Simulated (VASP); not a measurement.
# WSeS in VASP: a series of runs, part 2 of 2

VASP 6.6.1. Earlier steps stand in the parts before.

**3. Single point, PBE+D3(BJ)**

This run uses another cell than the first one.

INCAR

```
PREC = Accurate
ENCUT = 400
EDIFF = 1E-6
ISMEAR = 0
SIGMA = 0.02
LREAL = F
LASPH = T
NELM = 120
ALGO = Normal
ISIF = 2
LWAVE = F
LCHARG = F
LDIPOL = T
IDIPOL = 3
DIPOL = 0.5 0.5 0.501
GGA = PE
IVDW = 12
NBANDS = 20
GGA_COMPAT = F
NELMDL = -8
```

KPOINTS

```
regular mesh
0
Gamma
  12 12 1
```

POSCAR

```
WSeS
1.0
    3.4790000000      0.0000000000      0.0000000000
   -1.7395000000      3.0129023798      0.0000000000
    0.0000000000      0.0000000000     32.5189185860
Se W S
1 1 1
Direct
    0.6666666667      0.3333333333      0.4550943888
    0.3333333333      0.6666666667      0.5024248304
    0.6666666667      0.3333333333      0.5449190240
```

Potentials or basis: VASP PAW PBE potentials, release 64 (Se, W_sv, S).

On the command line:

```console
> cat potpaw_PBE.64/Se/POTCAR potpaw_PBE.64/W_sv/POTCAR potpaw_PBE.64/S/POTCAR > POTCAR
> mpirun -np 1 vasp_std > vasp.out
```

OUTCAR:

```text
PREC = Accurate
   ENCUT = 400
   EDIFF = 1E-6
   ISMEAR = 0
   LREAL = F
   LASPH = T
   NELM = 120
   ISIF = 2
   GGA = PE
   IVDW = 12
   NELMDL = -8
 IVDW          = 12

 ion  position               nearest neighbor table
   1  0.667  0.333  0.455-   2 2.53   2 2.53   2 2.53
   2  0.333  0.667  0.502-   3 2.44   3 2.44   3 2.44   1 2.53   1 2.53   1 2.53
   3  0.667  0.333  0.545-   2 2.44   2 2.44   2 2.44

  LATTYP: Found a hexagonal cell.
 ALAT       =     3.4790000000
 C/A-ratio  =     9.3472028129

  Lattice vectors:

 A1 = (   3.4790000000,   0.0000000000,   0.0000000000)
 A2 = (  -1.7395000000,   3.0129023798,   0.0000000000)
 A3 = (   0.0000000000,   0.0000000000,  32.5189185860)

Analysis of symmetry for initial positions (statically):
=====================================================================
 Subroutine PRICEL returns:
 Original cell was already a primitive cell.

 Routine SETGRP: Setting up the symmetry group for a
 hexagonal supercell.

[... 164 lines left out ...]

 E-fermi :  -3.0445     XC(G=0):  -2.2358

 val. band max:       -3.0452549278   @ k =   0.3333   0.3333   0.0000
 cond. band min:      -2.9267099552   @ k =   0.0000   0.0000   0.0000
 fundamental gap:      0.1185449726
 Fermi energy:        -3.0444619023

 k-point     1 :       0.0000    0.0000    0.0000
  band No.  band energies     occupation
      1     -77.8954      2.00000
      2     -42.0913      2.00000
      3     -42.0913      2.00000
      4     -42.0122      2.00000
      5     -18.2583      2.00000
      6     -16.3215      2.00000
[... 426 lines left out ...]
     19       3.0492      0.00000
     20       5.3226      0.00000

------------------------ aborting loop because EDIFF is reached ----------------------------------------

 vacuum level on the upper side and lower side of the slab       (xc-potential included)         0.191        -0.330

 Edisp (eV)   -0.85565

 E8    (eV) :    -0.3965

  FORCE on cell =-STRESS in cart. coord.  units (eV):
  Direction    XX          YY          ZZ          XY          YZ          ZX
  --------------------------------------------------------------------------------------
  -------------------------------------------------------------------------------------
  Total      -4.54372    -4.54372     4.83148     0.00000     0.00000     0.00000
  in kB     -21.35731   -21.35731    22.70988     0.00000     0.00000     0.00000
  external pressure =       -6.67 kB  Pullay stress =        0.00 kB

 VOLUME and BASIS-vectors are now :
 -----------------------------------------------------------------------------
  energy-cutoff  :      400.00
  volume of cell :      340.86
      direct lattice vectors                 reciprocal lattice vectors
     3.479000000  0.000000000  0.000000000     0.287438919  0.165952937  0.000000000
    -1.739500000  3.012902380  0.000000000     0.000000000  0.331905875  0.000000000
     0.000000000  0.000000000 32.518918586     0.000000000  0.000000000  0.030751330

 POSITION                                       TOTAL-FORCE (eV/Angst)
 -----------------------------------------------------------------------------------
      1.73950      1.00430     14.79918        -0.000000      0.000000     -1.823912
     -0.00000      2.00860     16.33831        -0.000000      0.000000      0.340571
      1.73950      1.00430     17.72018         0.000000      0.000000      1.483341
 -----------------------------------------------------------------------------------
    total drift:                               -0.000000     -0.000000     -0.000282

  FREE ENERGIE OF THE ION-ELECTRON SYSTEM (eV)
  ---------------------------------------------------
  free  energy   TOTEN  =       -22.9369344204 eV

  energy  without entropy=      -22.9367536758  energy(sigma->0) =      -22.93684405

 vacuum level on the upper side and lower side of the slab         2.290         1.750
```

stdout:

```text
POSCAR found type information on POSCAR SeW S
 POSCAR found :  3 types and       3 ions
 scaLAPACK will be used
 LDA part: xc-table for (Slater+PW92), standard interpolation
 POSCAR, INCAR and KPOINTS ok, starting setup
 FFT: planning ... GRIDC
 FFT: planning ... GRID_SOFT
 FFT: planning ... GRID
 WAVECAR not read
 entering main loop
```

Wall time 1.7 min (1 thread of Intel Xeon 8481C, shared host); peak memory 0.4 GiB.

What came out:

```yaml
Free_energy: -22.9369 eV
Largest_force: 1.824 eV/Å
Band_gap_on_the_k_mesh: zero (bands 13 and 14 overlap by 0.12 eV)
Dispersion_energy_per_atom: -0.285 eV
```

Forces in eV/Å, atoms in the order of the input:
```
Se   0.000  0.000 -1.824
W    0.000  0.000  0.341
S    0.000  0.000  1.483
```

Caveat: spin-orbit coupling is left out, which moves the levels of the heavy elements.

**4. Single point, PBE+D3(BJ)**

This run uses another cell than the first one.

INCAR is that of step 3.

KPOINTS

```
Automatic mesh
0
Gamma
  12 12 1
```

POSCAR

```
WSeS
1.0
    3.0500000000      0.0000000000      0.0000000000
   -1.5250000000      2.6413774815      0.0000000000
    0.0000000000      0.0000000000     32.5189185860
Se W S
1 1 1
Direct
    0.6666666667      0.3333333333      0.4516194885
    0.3333333333      0.6666666667      0.5026119225
    0.6666666667      0.3333333333      0.5483939243
```

On the command line:

```console
> cat potpaw_PBE.64/Se/POTCAR potpaw_PBE.64/W_sv/POTCAR potpaw_PBE.64/S/POTCAR > POTCAR
> mpirun -np 1 vasp_std > vasp.out
```

Wall time 83 s (1 thread of Intel Xeon 8481C, shared host); peak memory 0.31 GiB.

The run converged. Its results:

| Quantity | Value |
| --- | --- |
| Free energy | -22.9419 eV |
| Largest force | 2.891 eV/Å |
| Band gap on the k mesh | 1.98 eV (least direct gap 2.36 eV) |
| Dispersion energy per atom | -0.368 eV |

Forces on the atoms (eV/Å):
```
Se   0.000  0.000 -2.891
W    0.000  0.000  0.096
S    0.000  0.000  2.795
```

Levels at points of the mesh, in eV from the valence-band top:
| k point | band 11 | band 12 | band 13 | band 14 | band 15 | band 16 |
| --- | --- | --- | --- | --- | --- | --- |
| (0.00, 0.00, 0.00) | -1.14 | -1.14 | -0.36 | 3.61 | 3.61 | 4.07 |
| (0.50, 0.00, 0.00) | -2.35 | -0.99 | -0.68 | 3.52 | 3.53 | 4.43 |

Caveat: spin-orbit coupling is left out, which moves the levels of the heavy elements.

**5. Single point, PBE+D3(BJ)**

This run uses another cell than the first one.

INCAR

```
SYSTEM = WSeS
PREC = Accurate
ENCUT = 400
EDIFF = 1E-6
ISMEAR = 0
SIGMA = 0.02
LREAL = .FALSE.
LASPH = .TRUE.
NELM = 120
ALGO = Normal
ISIF = 2
LWAVE = .FALSE.
LCHARG = .FALSE.
LDIPOL = .TRUE.
IDIPOL = 3
DIPOL = 0.5 0.5 0.501
GGA = PE
IVDW = 12
NBANDS = 20
GGA_COMPAT = .FALSE.
NELMDL = -8
```

KPOINTS

```
Automatic mesh
0
G
  12 12 1
  0 0 0
```

POSCAR

```
WSeS
1.0
    2.9640000000      0.0000000000      0.0000000000
   -1.4820000000      2.5668992968      0.0000000000
    0.0000000000      0.0000000000     32.5189185860
Se W S
1 1 1
Direct
    0.6666666667      0.3333333333      0.4498820384
    0.3333333333      0.6666666667      0.5027054685
    0.6666666667      0.3333333333      0.5501313745
```

On the command line:

```console
> cat potpaw_PBE.64/Se/POTCAR potpaw_PBE.64/W_sv/POTCAR potpaw_PBE.64/S/POTCAR > POTCAR
> mpirun -np 1 vasp_std > vasp.out
```

Run time: 2.3 min. Hardware: 1 thread of Intel Xeon 8481C, shared host; peak memory 0.3 GiB.

Results (log left out):

| Item | Value |
| --- | --- |
| Free energy | -22.6250 eV |
| Largest force | 2.369 eV/Å |
| Band gap on the k mesh | 1.71 eV (least direct gap 2.28 eV) |
| Dispersion energy per atom | -0.385 eV |

Forces on the atoms (eV/Å):
```
Se   0.000  0.000 -2.357
W    0.000  0.000 -0.013
S    0.000  0.000  2.369
```

Levels at points of the mesh, in eV from the valence-band top:
```
           k point  band 11  band 12  band 13  band 14  band 15  band 16
(0.00, 0.00, 0.00)    -0.88    -0.65    -0.65     3.88     3.88     4.36
(0.50, 0.00, 0.00)    -2.68    -1.04    -0.27     3.36     4.14     4.43
```

Caveat: spin-orbit coupling is left out, which moves the levels of the heavy elements.

**6. Single point, PBE+D3(BJ)**

This run uses another cell than the first one.

INCAR

```
ALGO = Normal
DIPOL = 0.5 0.5 0.501
EDIFF = 1E-6
ENCUT = 400
GGA = PE
GGA_COMPAT = F
IDIPOL = 3
ISIF = 2
ISMEAR = 0
IVDW = 12
LASPH = T
LCHARG = T
LDIPOL = T
LELF = T
LREAL = F
LVACPOTAV = T
LVHAR = T
LWAVE = F
NBANDS = 20
NELM = 120
NELMDL = -8
PREC = Accurate
SIGMA = 0.02
```

KPOINTS

```
k-points
0
Gamma
  12 12 1
```

POSCAR

```
WSeS
1.0
    2.9640000000      0.0000000000      0.0000000000
   -1.4820000000      2.5668992968      0.0000000000
    0.0000000000      0.0000000000     32.5189185860
Se W S
1 1 1
Direct
    0.6666666667      0.3333333333      0.4516194885
    0.3333333333      0.6666666667      0.5026119225
    0.6666666667      0.3333333333      0.5483939243
```

Potentials or basis: VASP PAW PBE potentials, release 64 (Se, W_sv, S).

On the command line:

```console
> cat potpaw_PBE.64/Se/POTCAR potpaw_PBE.64/W_sv/POTCAR potpaw_PBE.64/S/POTCAR > POTCAR
> mpirun -np 1 vasp_std > vasp.out
```

It took 1.9 min on 1 thread of Intel Xeon 8481C, shared host; peak memory 0.3 GiB.

Results (log left out):

```yaml
Free_energy: -22.2721 eV
Largest_force: 3.954 eV/Å
Band_gap_on_the_k_mesh: 1.95 eV (least direct gap 2.58 eV)
Dispersion_energy_per_atom: -0.390 eV
```

Forces in eV/Å, atoms in the order of the input:
```
Se   0.000  0.000 -3.954
W    0.000  0.000  0.069
S    0.000  0.000  3.885
```

Levels at points of the mesh, in eV from the valence-band top:
| k point | band 9 | band 10 | band 11 | band 12 | band 13 | band 14 | band 15 | band 16 | band 17 | band 18 |
| --- | --- | --- | --- | --- | --- | --- | --- | --- | --- | --- |
| (0.00, 0.00, 0.00) | -2.82 | -2.82 | -0.93 | -0.93 | -0.63 | 3.96 | 3.96 | 4.50 | 4.50 | 4.50 |
| (0.50, 0.00, 0.00) | -5.03 | -3.50 | -2.51 | -0.99 | -0.41 | 3.59 | 4.06 | 4.59 | 5.90 | 6.28 |

Caveat: spin-orbit coupling is left out, which moves the levels of the heavy elements.

**7. Overview**

```tsv
cell	gap on the mesh (eV)	largest force (eV/Å)
a = 3.308, b = 3.308, c = 32.519 Å, angles 90.0, 90.0, 120.0°, 3 atoms, atomic positions A	0.77	1.81
a = 3.479, b = 3.479, c = 32.519 Å, angles 90.0, 90.0, 120.0°, 3 atoms, atomic positions B	none	1.82
a = 3.050, b = 3.050, c = 32.519 Å, angles 90.0, 90.0, 120.0°, 3 atoms, atomic positions C	1.98	2.89
a = 2.964, b = 2.964, c = 32.519 Å, angles 90.0, 90.0, 120.0°, 3 atoms, atomic positions D	1.71	2.37
a = 2.964, b = 2.964, c = 32.519 Å, angles 90.0, 90.0, 120.0°, 3 atoms, atomic positions C	1.95	3.95
```

Alike in all rows: task single point; level PBE+D3(BJ); potentials or basis VASP PAW PBE potentials, release 64 (Se, W_sv, S); no spin polarisation; k mesh 12 × 12 × 1; cutoff (eV) 400; smearing gaussian 0.02 eV.

Caveats: spin-orbit coupling is left out, which moves the levels of the heavy elements.

Absolute energies hang on the potentials; compare differences alone.

The gap in the log of VASP goes by the Fermi energy; the results here count the filled bands.